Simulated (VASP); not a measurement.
# CsAuBr3 (Pm-3m) in VASP: a series of runs, part 2 of 3

VASP 6.6.1.

## (3) Single point, r2SCAN

This run uses another cell than the first one, of 30.32 Å³/atom.

Input file POSCAR:

```
CsAuBr3
1.0
    5.3321561065      0.0000000000      0.0000000000
    0.0000000000      5.3321561065      0.0000000000
    0.0000000000      0.0000000000      5.3321561065
Cs Au Br
1 1 3
Direct
    0.5000000000      0.5000000000      0.5000000000
    0.0000000000      0.0000000000      0.0000000000
    0.0000000000      0.0000000000      0.5000000000
    0.5000000000      0.0000000000      0.0000000000
    0.0000000000      0.5000000000      0.0000000000
```

Input file INCAR.step1:

```
  PREC = Accurate
  ENCUT = 520
  ISMEAR = 1
  SIGMA = 0.15
  LREAL = F
  LASPH = T
  NELM = 100
  NBANDS = 28
  GGA = PE
  ALGO = Normal
  EDIFF = 1E-4
  LWAVE = T
  LCHARG = F
```

Input file INCAR.step2:

```
  PREC = Accurate
  ENCUT = 520
  EDIFF = 1E-6
  ISMEAR = 1
  SIGMA = 0.15
  LREAL = F
  LASPH = T
  NELM = 100
  ALGO = Normal
  ISIF = 2
  LWAVE = F
  LCHARG = F
  METAGGA = R2SCAN
  LMIXTAU = T
  NBANDS = 28
  ISTART = 1
```

Input file KPOINTS:

```
regular mesh
0
Gamma
  4 4 4
```

Potentials or basis: VASP PAW PBE potentials, release 64 (Cs_sv, Au, Br).

Launch:

```sh
cat potpaw_PBE.64/Cs_sv/POTCAR potpaw_PBE.64/Au/POTCAR potpaw_PBE.64/Br/POTCAR > POTCAR
cp INCAR.step1 INCAR
mpirun -np 1 vasp_std > vasp.out
cp INCAR.step2 INCAR
mpirun -np 1 vasp_std > vasp.out
```

OUTCAR:

```text
PREC = Accurate
   ENCUT = 520
   EDIFF = 1E-6
   ISMEAR = 1
   LREAL = F
   LASPH = T
   NELM = 100
   ISIF = 2
   METAGGA = R2SCAN
   ISTART = 1

 ion  position               nearest neighbor table
   1  0.500  0.500  0.500-
   2  0.000  0.000  0.000-   3 2.67   4 2.67   5 2.67   3 2.67   5 2.67   4 2.67
   3  0.000  0.000  0.500-   2 2.67   2 2.67
   4  0.500  0.000  0.000-   2 2.67   2 2.67
   5  0.000  0.500  0.000-   2 2.67   2 2.67

  LATTYP: Found a simple cubic cell.
 ALAT       =     5.3321561065

  Lattice vectors:

 A1 = (   5.3321561065,   0.0000000000,   0.0000000000)
 A2 = (   0.0000000000,   5.3321561065,   0.0000000000)
 A3 = (   0.0000000000,   0.0000000000,   5.3321561065)

Analysis of symmetry for initial positions (statically):
=====================================================================
 Subroutine PRICEL returns:
 Original cell was already a primitive cell.

 Routine SETGRP: Setting up the symmetry group for a
 simple cubic supercell.

 Subroutine GETGRP returns: Found 48 space group operations
 (whereof 48 operations were pure point group operations)
 out of a pool of 48 trial point group operations.

The static configuration has the point symmetry O_h .

Analysis of symmetry for dynamics (positions and initial velocities):
=====================================================================
 Subroutine PRICEL returns:
 Original cell was already a primitive cell.

 Routine SETGRP: Setting up the symmetry group for a
 simple cubic supercell.

 Subroutine GETGRP returns: Found 48 space group operations
 (whereof 48 operations were pure point group operations)
 out of a pool of 48 trial point group operations.

The dynamic configuration has the point symmetry O_h .

 Subroutine INISYM returns: Found 48 space group operations
 (whereof 48 operations are pure point group operations),
 and found     1 'primitive' translations

----------------------------------------------------------------------------------------

                                     Primitive cell

  volume of cell :     151.6033

  direct lattice vectors                    reciprocal lattice vectors
     5.332156107  0.000000000  0.000000000     0.187541396  0.000000000  0.000000000
     0.000000000  5.332156107  0.000000000     0.000000000  0.187541396  0.000000000
     0.000000000  0.000000000  5.332156107     0.000000000  0.000000000  0.187541396

  length of vectors
     5.332156107  5.332156107  5.332156107     0.187541396  0.187541396  0.187541396

  position of ions in fractional coordinates (direct lattice)
     0.500000000  0.500000000  0.500000000
     0.000000000  0.000000000  0.000000000
     0.000000000  0.000000000  0.500000000
     0.500000000  0.000000000  0.000000000
     0.000000000  0.500000000  0.000000000

  ion indices of the primitive-cell ions
   primitive index   ion index
                 1           1
                 2           2
                 3           3
                 4           4
                 5           5

----------------------------------------------------------------------------------------

[... 23 lines left out ...]

 Following reciprocal coordinates:
            Coordinates               Weight
  0.000000  0.000000  0.000000      1.000000
  0.250000  0.000000  0.000000      6.000000
  0.500000  0.000000  0.000000      3.000000
  0.250000  0.250000  0.000000     12.000000
  0.500000  0.250000  0.000000     12.000000
  0.500000  0.500000  0.000000      3.000000
  0.250000  0.250000  0.250000      8.000000
  0.500000  0.250000  0.250000     12.000000
  0.500000  0.500000  0.250000      6.000000
  0.500000  0.500000  0.500000      1.000000
   k-points           NKPTS =     10   k-points in BZ     NKDIM =     10   number of bands    NBANDS=     28
   number of dos      NEDOS =    301   number of ions     NIONS =      5
   total plane-waves  NPLWV =  64000
   dimension x,y,z NGX =    40 NGY =   40 NGZ =   40
   dimension x,y,z NGXF=    80 NGYF=   80 NGZF=   80
   ions per type =               1   1   3
   NGX,Y,Z   is equivalent  to a cutoff of  12.47, 12.47, 12.47 a.u.
   NGXF,Y,Z  is equivalent  to a cutoff of  24.94, 24.94, 24.94 a.u.
 SYSTEM =  unknown system
   PREC   = accura    normal or accurate (medium, high low for compatibility)
   ISTART =      1    job   : 0-new  1-cont  2-samecut
   ICHARG =      0    charge: 1-file 2-atom 10-const
   ISPIN  =      1    spin polarized calculation?
   LNONCOLLINEAR =      F non collinear calculations
   LSORBIT =      F    spin-orbit coupling
   LASPH  =      T    aspherical Exc in radial PAW
   ENCUT  =  520.0 eV  38.22 Ry    6.18 a.u.   9.91  9.91  9.91*2*pi/ulx,y,z
   NELM   =    100;   NELMIN=  2; NELMDL=  0     # of ELM steps
   EDIFF  = 0.1E-05   stopping-criterion for ELM
   LREAL  =      F    real-space projection
   EDIFFG = 0.1E-04   stopping-criterion for IOM
   NSW    =      0    number of steps for IOM
   IBRION =     -1    ionic relax: 0-MD 1-quasi-New 2-CG
   NFREE  =      0    steps in history (QN), initial steepest desc. (CG)
   ISIF   =      2    stress and relaxation
   ISYM   =      2    0-nonsym 1-usesym 2-fastsym
   POTIM  = 0.5000    time-step for ionic-motion
   TEBEG  =    0.0;   TEEND  =   0.0 temperature during run
   PSTRESS=    0.0 pullay stress
   NELECT =      41.0000    total number of electrons
   NUPDOWN=      -1.0000    fix difference up-down
   EMIN   =  10.00;   EMAX   =-10.00  energy-range for DOS
   EFERMI =   0.00;   METHOD = LEGACY
   ISMEAR =     1;   SIGMA  =   0.15  broadening in eV -4-tet -1-fermi 0-gaus
   EFERMI_NEDOS =   21; number of points for ismear=-14 and -15
   IALGO  =     38    algorithm
   IMIX   =      4    mixing-type and parameters
     AMIX     =   0.40;   BMIX     =  1.00
     AMIX_MAG =   1.60;   BMIX_MAG =  1.00
  volume/ion in A,a.u.               =      30.32       204.61
  Fermi-wavevector in a.u.,A,eV,Ry     =   1.058685  2.000624 15.249588  1.120813
  Thomas-Fermi vector in A             =   2.194003
   LORBIT       =      0    0 simple, 1 ext, 2 COOP (PROOUT), +10 PAW based schemes
   METAGGA = R2SCAN    functional components
   LHFCALC =     F    Hartree Fock is set to
   AEXX    =    0.0000 exact exchange contribution
   IVDW    =     0    specifies the selected vdW correction
   LEPSILON=     F    determine dielectric tensor
   LRPA    =     F    only Hartree local field effects (RPA)
 non-spin polarized calculation
 Methfessel and Paxton  Order N= 1 SIGMA  =   0.15
  energy-cutoff  :      520.00
  volume of cell :      151.60
 maximum number of plane-waves:      4116
 NGX is ok and might be reduce to    40
   NGX = 19   NGY = 19   NGZ = 19

 number of electron      40.9999992 magnetization

 Free energy of the ion-electron system (eV)
  ---------------------------------------------------
  ext. energy  EPLUGINS =         0.00000000
  ---------------------------------------------------
  free energy    TOTEN  =      -120.18667916 eV

  energy without entropy =     -120.18312127  energy(sigma->0) =     -120.18549320

 E-fermi :   1.7585     XC(G=0):  -9.3395

 val. band max:        1.4057456829   @ k =   0.5000   0.5000   0.2500
 cond. band min:       1.8014524813   @ k =   0.5000   0.2500   0.0000
 fundamental gap:      0.3957067985
 Fermi energy:         1.7585289803

 k-point     1 :       0.0000    0.0000    0.0000
  band No.  band energies     occupation
      1     -19.2616      2.00000
      2     -13.7710      2.00000
      3     -13.1021      2.00000
      4     -13.1021      2.00000
      5      -5.8101      2.00000
      6      -5.8101      2.00000
[... 299 lines left out ...]
     27       9.5623      0.00000
     28       9.5623      0.00000

------------------------ aborting loop because EDIFF is reached ----------------------------------------

  FORCE on cell =-STRESS in cart. coord.  units (eV):
  Direction    XX          YY          ZZ          XY          YZ          ZX
  --------------------------------------------------------------------------------------
  -------------------------------------------------------------------------------------
  Total        1.8285536      1.8285536      1.8285536      0.0000000     -0.0000000     -0.0000000
  in kB       19.3245645     19.3245645     19.3245645      0.0000000     -0.0000000     -0.0000000
  external PRESSURE =      19.3245645 kB  Pullay stress =       0.0000000 kB

 VOLUME and BASIS-vectors are now :
 -----------------------------------------------------------------------------
  energy-cutoff  :      520.00
  volume of cell :      151.60
      direct lattice vectors                 reciprocal lattice vectors
     5.332156107  0.000000000  0.000000000     0.187541396  0.000000000  0.000000000
     0.000000000  5.332156107  0.000000000     0.000000000  0.187541396  0.000000000
     0.000000000  0.000000000  5.332156107     0.000000000  0.000000000  0.187541396

 POSITION                                       TOTAL-FORCE (eV/Angst)
 -----------------------------------------------------------------------------------
      2.66608      2.66608      2.66608         0.000000      0.000000      0.000000
      0.00000      0.00000      0.00000         0.000000      0.000000      0.000000
      0.00000      0.00000      2.66608         0.000000      0.000000      0.000000
      2.66608      0.00000      0.00000         0.000000      0.000000      0.000000
      0.00000      2.66608      0.00000         0.000000      0.000000      0.000000
 -----------------------------------------------------------------------------------
    total drift:                                0.000000      0.000000     -0.000000

  FREE ENERGIE OF THE ION-ELECTRON SYSTEM (eV)
  ---------------------------------------------------
  free  energy   TOTEN  =      -120.1866791605 eV

  energy  without entropy=     -120.1831212668  energy(sigma->0) =     -120.18549320
```

It took 75 s on 1 thread of AMD EPYC 9R45 (Zen 5), shared host; peak memory 0.25 GiB.

What came out:

```
Free energy            : -120.1867 eV
Pressure               : 1.9 GPa
Band gap on the k mesh : zero (an odd number of electrons rules out a gap without spin polarisation)
```

Levels at points of the mesh, in eV from the Fermi level:
```csv
k point,band 17,band 18,band 19,band 20,band 21,band 22,band 23,band 24
"(0.00, 0.00, 0.00)",-2.03,-2.03,-1.58,-1.58,-1.58,0.22,4.85,4.94
"(0.50, 0.00, 0.00)",-1.91,-1.89,-1.89,-1.51,-1.51,4.12,6.29,6.53
"(0.50, 0.50, 0.00)",-2.00,-1.66,-1.66,-1.24,1.32,5.78,6.83,6.83
"(0.50, 0.50, 0.50)",-1.22,-1.22,-1.22,1.33,1.33,5.22,5.22,5.22
```

Caveat: the PAW data sets were made with another functional, which shifts forces and pressure a little; spin-orbit coupling is left out, which moves the levels of the heavy elements; an odd number of electrons without spin polarisation forces a metal; a magnetic or distorted state may lie lower.

## (4) Single point, r2SCAN

This run uses another cell than the first one, of 31.14 Å³/atom.

Changes to POSCAR since step 3:

```diff
@@ -2,5 +2,5 @@
 1.0
-    5.3321561065      0.0000000000      0.0000000000
-    0.0000000000      5.3321561065      0.0000000000
-    0.0000000000      0.0000000000      5.3321561065
+    5.3797671624      0.0000000000      0.0000000000
+    0.0000000000      5.3797671624      0.0000000000
+    0.0000000000      0.0000000000      5.3797671624
 Cs Au Br
```

Input file INCAR.step1:

```
ALGO = Normal ; EDIFF = 1E-4
ENCUT = 520 ; GGA = PE
ISMEAR = 1 ; LASPH = True
LCHARG = False ; LREAL = False
LWAVE = True ; NBANDS = 28
NELM = 100 ; PREC = Accurate
SIGMA = 0.15
```

Input file INCAR.step2:

```
ALGO = Normal ; EDIFF = 1E-6
ENCUT = 520 ; ISIF = 2
ISMEAR = 1 ; ISTART = 1
LASPH = True ; LCHARG = False
LMIXTAU = True ; LREAL = False
LWAVE = False ; METAGGA = R2SCAN
NBANDS = 28 ; NELM = 100
PREC = Accurate ; SIGMA = 0.15
```

Input file KPOINTS:

```
k-points
0
Gamma
  4 4 4
```

Potentials or basis: VASP PAW PBE potentials, release 64 (Cs_sv, Au, Br).

Launch:

```sh
cat potpaw_PBE.64/Cs_sv/POTCAR potpaw_PBE.64/Au/POTCAR potpaw_PBE.64/Br/POTCAR > POTCAR
cp INCAR.step1 INCAR
mpirun -np 1 vasp_std > vasp.out
cp INCAR.step2 INCAR
mpirun -np 1 vasp_std > vasp.out
```

OUTCAR:

```text
EDIFF = 1E-6
   ENCUT = 520
   ISIF = 2
   ISMEAR = 1
   ISTART = 1
   LASPH = True
   LREAL = False
   METAGGA = R2SCAN
   NELM = 100
   PREC = Accurate

 ion  position               nearest neighbor table
   1  0.500  0.500  0.500-
   2  0.000  0.000  0.000-   3 2.69   4 2.69   5 2.69   3 2.69   5 2.69   4 2.69
   3  0.000  0.000  0.500-   2 2.69   2 2.69
   4  0.500  0.000  0.000-   2 2.69   2 2.69
   5  0.000  0.500  0.000-   2 2.69   2 2.69

  LATTYP: Found a simple cubic cell.
 ALAT       =     5.3797671624

  Lattice vectors:

 A1 = (   5.3797671624,   0.0000000000,   0.0000000000)
 A2 = (   0.0000000000,   5.3797671624,   0.0000000000)
 A3 = (   0.0000000000,   0.0000000000,   5.3797671624)

Analysis of symmetry for initial positions (statically):
=====================================================================
 Subroutine PRICEL returns:
 Original cell was already a primitive cell.

[... 156 lines left out ...]
  free energy    TOTEN  =      -120.22168102 eV

  energy without entropy =     -120.21846399  energy(sigma->0) =     -120.22060868

 E-fermi :   1.4790     XC(G=0):  -9.2068

 val. band max:        1.1417142840   @ k =   0.5000   0.5000   0.2500
 cond. band min:       1.5216495102   @ k =   0.5000   0.2500   0.0000
 fundamental gap:      0.3799352262
 Fermi energy:         1.4789590778

 k-point     1 :       0.0000    0.0000    0.0000
  band No.  band energies     occupation
      1     -19.4895      2.00000
      2     -13.8808      2.00000
      3     -13.2539      2.00000
      4     -13.2539      2.00000
      5      -6.0194      2.00000
      6      -6.0194      2.00000
[... 299 lines left out ...]
     27       9.3145      0.00000
     28       9.3145      0.00000

------------------------ aborting loop because EDIFF is reached ----------------------------------------

  FORCE on cell =-STRESS in cart. coord.  units (eV):
  Direction    XX          YY          ZZ          XY          YZ          ZX
  --------------------------------------------------------------------------------------
  -------------------------------------------------------------------------------------
  Total        0.7704963      0.7704963      0.7704963     -0.0000000      0.0000000      0.0000000
  in kB        7.9284943      7.9284943      7.9284943     -0.0000000      0.0000000      0.0000000
  external PRESSURE =       7.9284943 kB  Pullay stress =       0.0000000 kB

 VOLUME and BASIS-vectors are now :
 -----------------------------------------------------------------------------
  energy-cutoff  :      520.00
  volume of cell :      155.70
      direct lattice vectors                 reciprocal lattice vectors
     5.379767162  0.000000000  0.000000000     0.185881651  0.000000000  0.000000000
     0.000000000  5.379767162  0.000000000     0.000000000  0.185881651  0.000000000
     0.000000000  0.000000000  5.379767162     0.000000000  0.000000000  0.185881651

 POSITION                                       TOTAL-FORCE (eV/Angst)
 -----------------------------------------------------------------------------------
      2.68988      2.68988      2.68988         0.000000      0.000000      0.000000
      0.00000      0.00000      0.00000         0.000000      0.000000      0.000000
      0.00000      0.00000      2.68988         0.000000      0.000000      0.000000
      2.68988      0.00000      0.00000         0.000000      0.000000      0.000000
      0.00000      2.68988      0.00000         0.000000      0.000000      0.000000
 -----------------------------------------------------------------------------------
    total drift:                                0.000000      0.000000     -0.000000

  FREE ENERGIE OF THE ION-ELECTRON SYSTEM (eV)
  ---------------------------------------------------
  free  energy   TOTEN  =      -120.2216810249 eV

  energy  without entropy=     -120.2184639942  energy(sigma->0) =     -120.22060868
```

OUTCAR.step1:

```text
EDIFF = 1E-4
   ENCUT = 520
   GGA = PE
   ISMEAR = 1
[... 525 lines left out ...]
      0.00000      0.00000      0.00000         0.000000      0.000000      0.000000
      0.00000      0.00000      2.68988         0.000000      0.000000      0.000000
      2.68988      0.00000      0.00000         0.000000      0.000000      0.000000
      0.00000      2.68988      0.00000         0.000000      0.000000      0.000000
 -----------------------------------------------------------------------------------
    total drift:                                0.000000      0.000000     -0.000000

  FREE ENERGIE OF THE ION-ELECTRON SYSTEM (eV)
  ---------------------------------------------------
  free  energy   TOTEN  =       -13.0930220110 eV

  energy  without entropy=      -13.0916250467  energy(sigma->0) =      -13.09255636
```

OSZICAR.step1:

```text
N       E                     dE             d eps       ncg     rms          rms(c)
DAV:   1     0.276207508102E+03    0.27621E+03   -0.17428E+04   560   0.124E+03
DAV:   2     0.686632907007E+01   -0.26934E+03   -0.26222E+03   716   0.233E+02
DAV:   3    -0.140388674793E+02   -0.20905E+02   -0.20761E+02   696   0.710E+01
DAV:   4    -0.142919595724E+02   -0.25309E+00   -0.25281E+00   684   0.871E+00
DAV:   5    -0.142943847471E+02   -0.24252E-02   -0.24249E-02   688   0.860E-01    0.109E+01
DAV:   6    -0.131062534808E+02    0.11881E+01   -0.43786E+00   636   0.153E+01    0.854E+00
DAV:   7    -0.131064110696E+02   -0.15759E-03   -0.53652E-01   616   0.356E+00    0.455E+00
DAV:   8    -0.130930703834E+02    0.13341E-01   -0.52207E-02   692   0.131E+00    0.733E-01
DAV:   9    -0.130927436627E+02    0.32672E-03   -0.49791E-03   700   0.654E-01    0.149E-01
DAV:  10    -0.130929933350E+02   -0.24967E-03   -0.10944E-03   640   0.164E-01    0.470E-02
DAV:  11    -0.130930220110E+02   -0.28676E-04   -0.91023E-05   424   0.764E-02
   1 F= -.13093022E+02 E0= -.13092556E+02  d E =-.139696E-02
```

Wall time 78 s (1 thread of AMD EPYC 9R45 (Zen 5), shared host); peak memory 0.25 GiB.

Results:

```yaml
Free_energy: -120.2217 eV
Pressure: 0.8 GPa
Band_gap_on_the_k_mesh: zero (an odd number of electrons rules out a gap without spin polarisation)
```

Levels at points of the mesh, in eV from the Fermi level:
```tsv
k point	band 16	band 17	band 18	band 19	band 20	band 21	band 22	band 23	band 24	band 25
(0.00, 0.00, 0.00)	-1.92	-1.92	-1.92	-1.51	-1.51	-1.51	0.23	4.86	5.05	5.05
(0.50, 0.00, 0.00)	-2.16	-1.86	-1.79	-1.79	-1.44	-1.44	4.00	6.32	6.57	6.80
(0.50, 0.50, 0.00)	-2.14	-1.92	-1.58	-1.58	-1.17	1.25	5.64	6.84	6.84	7.00
(0.50, 0.50, 0.50)	-1.65	-1.15	-1.15	-1.15	1.26	1.26	5.28	5.28	5.28	6.28
```

Caveat: the PAW data sets were made with another functional, which shifts forces and pressure a little; spin-orbit coupling is left out, which moves the levels of the heavy elements; an odd number of electrons without spin polarisation forces a metal; a magnetic or distorted state may lie lower.

[end of part 2 of 3]

The gap in the log of VASP goes by the Fermi energy; the results here count the filled bands.